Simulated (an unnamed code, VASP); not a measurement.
## InTe in two plane-wave programs

Aim: how closely do two programs agree when they are given the same cell, functional and k mesh? The structure shown is the start of the unnamed-code relaxation below; VASP solves that cell, so the two are compared at the walk's first step.

Program: the unnamed code. Level of theory: plane waves, with VASP 6.6.1 beside it; PBE. Results are calculated unless marked as measured.

**1. Starting point**

The cell holds 4 atoms: 2 Te and 2 In. Its edges and angles: a = 6.602 Å, b = 6.602 Å, c = 30.374 Å, α = 90.0°, β = 90.0°, γ = 141.4°. Vacuum lies along c. The height across the vacuum is the one that the program set for its solve, not the one typed.

**2. The unnamed code: relaxation, PBE**

The unnamed code runs on its default PAW (the set named soft_2) files.

The two programs are compared at the cell with which this relaxation starts, whose forces are those of its first step.

Input file input.yaml:

```yaml
crystal:
  lattice:
    - [6.60177011, 0.0, 0.0]
    - [-5.15930631, 4.11885019, 0.0]
    - [0.0, 0.0, 19.09573799]
  atoms:
    - { symbol: Te, position: [0.59210865, 0.40789135, 0.41392965] }
    - { symbol: Te, position: [0.1745285, 0.8254715, 0.58607035] }
    - { symbol: In, position: [0.0, 0.0, 0.4987979] }
    - { symbol: In, position: [0.76663715, 0.23336285, 0.5012021] }
  periodic: [true, true, false]
kpoints:
  mp_grid: { grid: [7, 7, 1] }
scf:
  occupations: { method: fermi_dirac, width: 0.05 }
hamiltonian:
  xc: pbe
  pseudopotentials: { kind: paw }
output:
  forces: true
  stress: true
relax:
  f_tol: 0.02
  max_steps: 50
  cell: {}
```

Run with:

```console
dft run input.yaml --threads 4 --pin off --max-ram 8192MiB --backend cpu --events-out ev --progress --plain --runs-dir out
```

Numbers of over 12 decimals in the logs are rounded to 6 here.

The log of the run:

```text
Warning: crystal.periodic: the lattice vector that does not repeat stood 0.000° off the slab's normal, 19.096 Å along it as the deck builds it. The run solves the slab on a vector along the normal, 30.374 Å long, with every atom where it was (on the deck's vector they left 15.81 Å outside them, and the widest stretch free of ions among them is 1.62 Å). A fractional position that the run reports is one of the run's ce [...]
crystal.periodic: the lattice vector that does not repeat stood 0.000° off the slab's normal, 19.096 Å along it as the deck builds it. The run solves the slab on a vector along the normal, 30.374 Å long, with every atom where it was (on the deck's vector they left 15.81 Å outside them, and the widest stretch free of ions among them is 1.62 Å). A fractional position that the run reports is one of the run's cell, which [...]
Engine: dft, x86_64-unknown-linux-gnu
Pseudopotentials: kind: paw
Pseudopotential: Te, paw, valence charge 16, recommended cutoff 420 eV (normal), Te.paw
Pseudopotential: In, paw, valence charge 13, recommended cutoff 420 eV (normal), In.paw
Functional definition: PBE
  parameter kappa = 0.804
  parameter beta = 0.066725
  exchange = pbe_x(kappa = kappa, mu = beta*pi^2/3)
  correlation = pbe_c(beta = beta)
Crystal: 4 atoms, lattice volume = 825.929 Å³
Basis set: ecut = 420 eV, 16091 PW (Γ), exchange–correlation on 90×90×432 points (8 copies of the dense FFT grid, shifted against one another)
Bands: 35, of which v1, the nominal top of the filled ones, is band 29 counted from 1 (28 counted from 0)
Symmetry: 4 space group operations
Space group: C2/m (ITA 12), of the structure as read, at distance tolerance 9.4e-5 Å
k-points: 16 of 49
Non-local potential: Te, projectors of the file, l = 0: 2, l = 1: 2, l = 2: 2, l = 3: 2
Non-local potential: In, projectors of the file, l = 0: 2, l = 1: 2, l = 2: 2, l = 3: 2
PAW form: soft (Blöchl's): semilocal exchange-correlation on the pseudo side does not see the compensation charge
PAW one-centre angular grid: Te, 590 points (default); XC on 64 Gauss nodes
PAW one-centre angular grid: In, 590 points (default); XC on 64 Gauss nodes
Initial density: superposition of atomic densities (neutral atoms: chi_scale 0, normalization atom), corrected by the library's trained network
Initial wavefunctions: pseudopotential atomic-orbital guess
Functional: x = pbe(κ = 0.804, μ = 0.219515), c = pbe(β = 0.066725)
SCF iter   1: F=—  HF=-25156.385841 eV  |F-HF|=—  |Δ(HF+E_count)|=         —  Δρ=6.15e-4  dr2=5.54e-3  ethr=1.77e-3  ⟨swp⟩=13.8  Hψ=3432  notcnv=0
[...]
SCF iter   4: F=—  HF=-25156.784004 eV  |F-HF|=—  |Δ(HF+E_count)|=   2.30e-4  Δρ=9.95e-5  dr2=1.87e-4  ethr=1.95e-6  ⟨swp⟩=2.6  Hψ=902  notcnv=0
SCF iter   5: F=—  HF=-25156.783985 eV  |F-HF|=—  |Δ(HF+E_count)|=   1.93e-5  Δρ=3.71e-5  dr2=1.40e-5  ethr=3.23e-7  ⟨swp⟩=3.8  Hψ=1066  notcnv=0
SCF iter   6: F=—  HF=-25156.783985 eV  |F-HF|=—  |Δ(HF+E_count)|=   4.71e-7  Δρ=1.18e-5  dr2=1.03e-6  ethr=2.41e-8  ⟨swp⟩=3.6  Hψ=1229  notcnv=0
SCF iter   7: F=-25156.783985 eV  HF=-25156.783985 eV  |F-HF|=8.86e-8  |Δ(HF+E_count)|=   4.81e-7  Δρ=3.79e-6  dr2=8.09e-8  ethr=6.90e-10  ⟨swp⟩=6.0  Hψ=2362  notcnv=0
SCF 3 converged in 7 iterations: F = -25156.783985 eV  dr2 = 8.09e-8
relax step   3: F+E_penalty+E_count = -25156.78398521 eV  Δ(F+E_penalty+E_count) = -1.317e-1 eV  max|allowed force component| = 9.388e-2 eV/Å  Δτ_max = 0.1614 Å  P = -0.239 N/m  Ω = 784.908 Å³  energy of the carried Pulay correction = +1.380e-3 eV  fix = [c, alpha, beta]  reactions: c -0.000 N/m; alpha -0.000, beta +0.000 N/m/rad  (7 SCF iters, dr2 threshold 4.00e-7 eV, accepted)
[...]
relax step   4: F+E_penalty+E_count = -25156.79259772 eV  Δ(F+E_penalty+E_count) = -8.613e-3 eV  max|allowed force component| = 2.786e-2 eV/Å  Δτ_max = 0.0253 Å  P = -0.038 N/m  Ω = 771.446 Å³  energy of the carried Pulay correction = +1.860e-3 eV  fix = [c, alpha, beta]  reactions: c -0.000 N/m; alpha +0.000, beta -0.000 N/m/rad  (6 SCF iters, dr2 threshold 4.00e-7 eV, accepted)
[...]
relax step   5: F+E_penalty+E_count = -25156.79360737 eV  Δ(F+E_penalty+E_count) = -1.010e-3 eV  max|allowed force component| = 1.000e-2 eV/Å  Δτ_max = 0.0158 Å  P = -0.017 N/m  Ω = 767.291 Å³  energy of the carried Pulay correction = +2.011e-3 eV  fix = [c, alpha, beta]  reactions: c +0.000 N/m; alpha +0.000, beta -0.000 N/m/rad  (5 SCF iters, dr2 threshold 4.85e-8 eV, accepted)
[...]
relax step   6: F+E_penalty+E_count = -25156.79202425 eV  Δ(F+E_penalty+E_count) = +1.583e-3 eV  max|allowed force component| = 9.713e-3 eV/Å  Δτ_max = 0.0000 Å  P = -0.022 N/m  Ω = 767.291 Å³  fix = [c, alpha, beta]  reactions: c -0.000 N/m; alpha +0.000, beta -0.000 N/m/rad  stress off target by 4.09e-2 N/m on what of the cell is left free  SCF on the basis re-selected at this cell (its energy is not comparable with the rows above)  (7 SCF iters)
basis re-selected at this cell: Δ(F+E_penalty+E_count) = +1.583e-3 eV, ΔP = -0.004 N/m vs the last step (what re-selecting the basis moved, of the pressure what is left beyond the Pulay correction that the steps carried, after the strain that the cell walked since its last selection, with what the two solves' SCF thresholds leave and, on support functions, any second-order correction that the steps lacked; it is no m [...]
SCF converged after 7 iterations
Free energy (F): -25156.792024 eV
Harris-Foulkes:  -25156.792024 eV  (|F-HF|=2.26e-9)
Internal energy: -25156.792023 eV  (E = F + TS)
E sigma→0 (E₀):  -25156.792024 eV
Entropy (-TS):   -0.000001 eV (-0.000 meV/atom)
Fermi energy:    -4.490508 eV
--- Per-component energies (eV) ---
  E_band       = -1375.159102
  E_kinetic    = 843.878796
  E_local      = -77116.526949  (includes V_loc(G=0)·N_el)
  E_nonlocal   = 113.633931
  E_hartree    = 38277.168465
  E_xc         = -677.491777
  E_vxc        = -404.320759  (∫ρ·V_xc dr)
  E_paw        = -17634.117059  (= ΣΔE_a)
  E_vpaw       = -1366.160603  (= ΣTr[D̂ρ^β])
  E_aug_tail   = -0.000312  (compensation charges beyond the density's cutoff)
  E_ewald      = 31036.662881
  E_smearing   = -0.000001  (= −TS)
  E_closure    = 0.000000  (closes the sum)
  Σ components = -25156.792024   (vs F -25156.792024, Δ=0.00e0)
--- Forces (eV/Å), atoms counted from 1 ---
  atom   1  Te    -0.00530885     0.00185921    -0.00793303
  atom   2  Te     0.00530885    -0.00185921     0.00793303
  atom   3  In    -0.00971256     0.00340144    -0.00703327
  atom   4  In     0.00971256    -0.00340144     0.00703327
  max |Σ_I F_I| component: 1.73e-18 eV/Å
--- 2D stress c σ (N/m, compression-positive) ---
       -0.006647      -0.011986      -0.000000
       -0.011986      -0.036675      -0.000000
       -0.000000      -0.000000      -0.000000
  P = ½ c Tr σ = -0.0217 N/m
--- Relaxed structure (5 steps of the walk, 5 accepted, 1 SCFs on fresh bases) ---
  F+E_penalty+E_count = -25156.79202425 eV   max|allowed force component| = 9.713e-3 eV/Å   (the final SCF, on the basis selected at the relaxed cell)
  cell:  # Å, volume = 767.2907 Å³
    - [6.149583, 0.175417, 0]
    - [-4.696477, 3.973819, 0]
    - [0, 0, 30.374307]
  atoms:
    - { symbol: Te, position: [0.596473, 0.403527, 0.252703] }
    - { symbol: Te, position: [0.170164, 0.829836, 0.375977] }
    - { symbol: In, position: [0.0029117, -0.0029117, 0.303555] }
    - { symbol: In, position: [0.763725, 0.236275, 0.325126] }
```

It took 27 s on 4 threads of Intel Xeon 6975P-C (Granite Rapids), shared host; peak memory 1.5 GiB.

**3. VASP: single point, PBE, start cell**

The same cell, functional, mesh and smearing now go to VASP, with its own data sets.

Lines of VASP's logs that name or quote its potential files are left out.

Input file INCAR:

```
SYSTEM = InTe
PREC = Accurate
ENCUT = 400
EDIFF = 1E-06
NELM = 120
ISMEAR = -1
SIGMA = 0.05
LREAL = .FALSE.
ALGO = Normal
GGA = PE
NBANDS = 25
LORBIT = 11
LWAVE = .FALSE.
LCHARG = .FALSE.
ISIF = 2
LDIPOL = .TRUE.
IDIPOL = 3
DIPOL = 0.5 0.5 0.314
LVHAR = .TRUE.
LASPH = .TRUE.
GGA_COMPAT = .FALSE.
EFERMI = MIDGAP
NELMDL = -8
KPAR = 2
```

Input file POSCAR:

```
InTe
1.0
    6.6017700000      0.0000000000      0.0000000000
   -5.1593060000      4.1188500000      0.0000000000
    0.0000000000      0.0000000000     30.3743070000
Te In
2 2
Direct
    0.5921086209      0.4078912803      0.2602295420
    0.1745284526      0.8254714301      0.3684510728
    0.0000000000      0.0000000000      0.3135845700
    0.7666372632      0.2333629533      0.3150960448
```

Input file KPOINTS:

```
Automatic mesh
0
Gamma
7 7 1
0 0 0
```

PAW data sets: Te and In_d (PBE family, release 64).

Run with:

```console
mpirun -np 2 vasp_std
```

The log of the run:

```text
[banner, memory and clock lines left out]
running    2 mpi-ranks, on    1 nodes
 distrk:  each k-point on    1 cores,    2 groups
 distr:  one band on    1 cores,    1 groups

 POSCAR found type information on POSCAR TeIn
 POSCAR found :  2 types and       4 ions
 LDA part: xc-table for (Slater+PW92), standard interpolation
 POSCAR, INCAR and KPOINTS ok, starting setup
 FFT: planning ... GRIDC
 FFT: planning ... GRID_SOFT
 FFT: planning ... GRID
 WAVECAR not read
 entering main loop
       N       E                     dE             d eps       ncg     rms          rms(c)
DAV:   1     0.224981490648E+03    0.22498E+03   -0.12110E+04  1088   0.853E+02
DAV:   2     0.887207759716E+01   -0.21611E+03   -0.21413E+03   970   0.255E+02
DAV:   3    -0.118031438467E+02   -0.20675E+02   -0.20617E+02   966   0.917E+01
DAV:   4    -0.125303944335E+02   -0.72725E+00   -0.72677E+00  1183   0.211E+01
DAV:   5    -0.125446801531E+02   -0.14286E-01   -0.14285E-01  1271   0.272E+00
DAV:   6    -0.125451615870E+02   -0.48143E-03   -0.48143E-03  1304   0.383E-01
DAV:   7    -0.125451824082E+02   -0.20821E-04   -0.20821E-04  1279   0.755E-02
DAV:   8    -0.125451834675E+02   -0.10594E-05   -0.10589E-05  1056   0.151E-02    0.737E+00
DAV:   9    -0.122245716024E+02    0.32061E+00   -0.61201E-01  1110   0.882E+00    0.457E+00
DAV:  10    -0.121868180064E+02    0.37754E-01   -0.51156E-01  1264   0.468E+00    0.876E-01
DAV:  11    -0.121785093455E+02    0.83087E-02   -0.69926E-02  1043   0.261E+00    0.823E-01
DAV:  12    -0.121793781837E+02   -0.86884E-03   -0.49886E-03  1167   0.343E-01    0.527E-01
DAV:  13    -0.121804507465E+02   -0.10726E-02   -0.82772E-04  1013   0.161E-01    0.245E-01
DAV:  14    -0.121809379755E+02   -0.48723E-03   -0.62754E-04  1173   0.145E-01    0.538E-02
[...]
DAV:  18    -0.121812912624E+02   -0.96723E-04   -0.20991E-05   760   0.153E-02    0.817E-03
DAV:  19    -0.121813245041E+02   -0.33242E-04   -0.29847E-06   884   0.119E-02    0.163E-02
DAV:  20    -0.121813690948E+02   -0.44591E-04   -0.18287E-06   713   0.594E-03    0.137E-02
DAV:  21    -0.121813908973E+02   -0.21802E-04   -0.17293E-06   819   0.825E-03    0.620E-03
DAV:  22    -0.121814093265E+02   -0.18429E-04   -0.13465E-06   736   0.447E-03    0.373E-03
DAV:  23    -0.121814157461E+02   -0.64196E-05   -0.33057E-07   765   0.296E-03    0.235E-03
DAV:  24    -0.121814184249E+02   -0.26788E-05   -0.14257E-07   710   0.153E-03    0.486E-04
DAV:  25    -0.121814193581E+02   -0.93321E-06   -0.11342E-08   752   0.845E-04
   1 F= -.12181419E+02 E0= -.12181419E+02  d E =-.122446E-06
```

Parts of OUTCAR (step 3):

```text
ion  position               nearest neighbor table
   1  0.592  0.408  0.260-   4 2.74   3 2.95   3 2.95
   2  0.175  0.825  0.368-   3 2.74   4 2.95   4 2.95
   3  0.000  0.000  0.314-   2 2.74   4 2.91   1 2.95   1 2.95   4 3.98   4 3.98
   4  0.767  0.233  0.315-   1 2.74   3 2.91   2 2.95   2 2.95   3 3.98   3 3.98

  LATTYP: Found a base centered orthorhombic cell.
 ALAT       =     4.3641296628
 B/A-ratio  =     2.8554270590
 C/A-ratio  =     6.9599918762

 Subroutine GETGRP returns: Found  4 space group operations
 (whereof  2 operations were pure point group operations)

The static configuration has the point symmetry C_1h.
 The point group associated with its full space group is C_2h.

 Found     16 irreducible k-points:

   k-points           NKPTS =     16   k-points in BZ     NKDIM =     16   number of bands    NBANDS=     25

   dimension x,y,z NGX =    48 NGY =   48 NGZ =  200
   dimension x,y,z NGXF=    96 NGYF=   96 NGZF=  400

   ENCUT  =  400.0 eV  29.40 Ry    5.42 a.u.  10.77 10.77 49.53*2*pi/ulx,y,z

   NELECT =      38.0000    total number of electrons

 k-points in reciprocal lattice and weights: Automatic mesh
   0.00000000  0.00000000  0.00000000       0.020
   0.14285714  0.00000000  0.00000000       0.082
   0.28571429  0.00000000  0.00000000       0.082
   0.42857143 -0.00000000  0.00000000       0.082
   0.14285714  0.14285714  0.00000000       0.041
   0.28571429  0.14285714  0.00000000       0.082
   0.42857143  0.14285714  0.00000000       0.082
  -0.42857143  0.14285714  0.00000000       0.082
  -0.28571429  0.14285714  0.00000000       0.082
[...]
0.42857143  0.42857143  0.00000000       0.041
  -0.42857143  0.42857143  0.00000000       0.041

 dipolmoment           0.000000      0.000000      0.000006 electrons x Angstroem

 average (electrostatic) potential at core
       1 -97.1252       2 -97.1252       3-104.5435       4-104.5435

 E-fermi :  -2.8632

 k-point     1 :       0.0000    0.0000    0.0000
  band No.  band energies     occupation
    ...
     15      -6.2415      2.00000
     16      -4.8128      2.00000
     17      -4.7650      2.00000
     18      -4.0402      2.00000
     19      -3.7594      2.00000
     20      -1.9690      0.00000
     21      -1.8354      0.00000
     22      -0.1519      0.00000
     23       0.1948      0.00000
     24       0.9785      0.00000
    ...

 k-point     2 :       0.1429    0.0000    0.0000
  band No.  band energies     occupation
    ...
     15      -6.0825      2.00000
     16      -5.4247      2.00000
     17      -4.8479      2.00000
     18      -4.2195      2.00000
     19      -3.9639      2.00000
     20      -1.8759      0.00000
     21      -1.2078      0.00000
     22      -0.8186      0.00000
     23       0.7881      0.00000
     24       1.1579      0.00000
    ...

 k-point     3 :       0.2857    0.0000    0.0000
  band No.  band energies     occupation
    ...
     15      -6.1268      2.00000
     16      -5.5659      2.00000
     17      -5.1448      2.00000
     18      -4.7557      2.00000
     19      -4.0888      2.00000
     20      -1.8119      0.00000
     21      -1.4164      0.00000
     22      -0.3553      0.00000
     23       0.8293      0.00000
     24       1.3094      0.00000
    ...

  Total       -0.3706488      0.2830155      2.7708788      0.2609213     -0.8933000      2.5507538
  in kB       -0.7190025      0.5490071      5.3750855      0.5061477     -1.7328668      4.9480762
  external PRESSURE =       1.7350300 kB  Pullay stress =       0.0000000 kB

  energy-cutoff  :      400.00
  volume of cell :      825.93
      direct lattice vectors                 reciprocal lattice vectors
     6.601770000  0.000000000  0.000000000     0.151474529  0.189738263  0.000000000
    -5.159306000  4.118850000  0.000000000     0.000000000  0.242786215  0.000000000
     0.000000000  0.000000000 30.374307000     0.000000000  0.000000000  0.032922562

 POSITION                                       TOTAL-FORCE (eV/Angst)
 -----------------------------------------------------------------------------------
      1.80453      1.68004      7.90429        -0.771236      0.270095     -0.843249
     -3.10666      3.39999     11.19145         0.771236     -0.270095      0.843249
      0.00000      0.00000      9.52491        -0.352007      0.123277     -0.859197
      3.85717      0.96119      9.57082         0.352007     -0.123277      0.859197
 -----------------------------------------------------------------------------------
    total drift:                               -0.000030     -0.000090      0.000211

  FREE ENERGIE OF THE ION-ELECTRON SYSTEM (eV)
  ---------------------------------------------------
  free  energy   TOTEN  =       -12.1814193581 eV

  energy  without entropy=      -12.1814192357  energy(sigma->0) =      -12.18141930

 vacuum level on the upper side and lower side of the slab         1.659         1.659

 total charge
# of ion       s       p       d       tot
------------------------------------------
    1        1.378   2.009   0.020   3.407
    2        1.378   2.009   0.020   3.407
    3        0.886   0.604   9.865  11.355
    4        0.886   0.604   9.865  11.355
--------------------------------------------------
tot          4.528   5.226  19.769  29.523

[... 3 further parts left out ...]
```

**4. Comparison**

Known differences besides the potentials themselves: the unnamed code cuts the interaction across the vacuum, VASP repeats the sheet with a dipole correction (LDIPOL); the data sets hold 58 valence electrons in the unnamed code (on its default PAW (the set named soft_2) files) and 38 in VASP; the cutoff is 420 eV in the unnamed code and 400 eV in VASP. Total energies have different zeros and are not compared.

Forces (eV/Å; atoms numbered as in POSCAR):

```csv
atom,"unnamed code x, y, z","VASP x, y, z"
Te1,"-0.767, 0.269, -0.834","-0.771, 0.270, -0.843"
Te2,"0.767, -0.269, 0.834","0.771, -0.270, 0.843"
In3,"-0.343, 0.120, -0.859","-0.352, 0.123, -0.859"
In4,"0.343, -0.120, 0.859","0.352, -0.123, 0.859"
```

The forces differ by 5.7 meV/Å r.m.s., which is 0.9 % of the r.m.s. force of 0.613 eV/Å (both taken over all components). Where the cell holds vacuum, a pressure given here is an average over it and none of the material.

**5. What came out**

| Quantity | Value |
| --- | --- |
| r.m.s. force difference (single point, PBE, start cell) | 0.93 % of the r.m.s. force |

What this shows: The r.m.s. force difference is 0.93 % of the r.m.s. force (single point, PBE, start cell), within the 3 % picked in this series as the mark of a large difference. The data sets hold unlike numbers of valence electrons (58 in the unnamed code and 38 in VASP), so part of the differences may come from the potentials. Such differences can come from data sets, numerical settings and the points named under the comparisons, not from the functional's error against experiment.

[Lines on the potential files, build, host, timing and source positions are cut from VASP's logs without a mark.]

[Logs are printed without paths, hosts, clocks, repeated set-up lines and the standing remarks that a program may print on its own settings, such as how far it seeks lower states.]

[Hosts, paths, dates, database ids (printed as entryN), source tags and the programs' standing remarks are cut or masked in the printed files.]

[VASP runs that did not converge can be left out without a line of their own.]
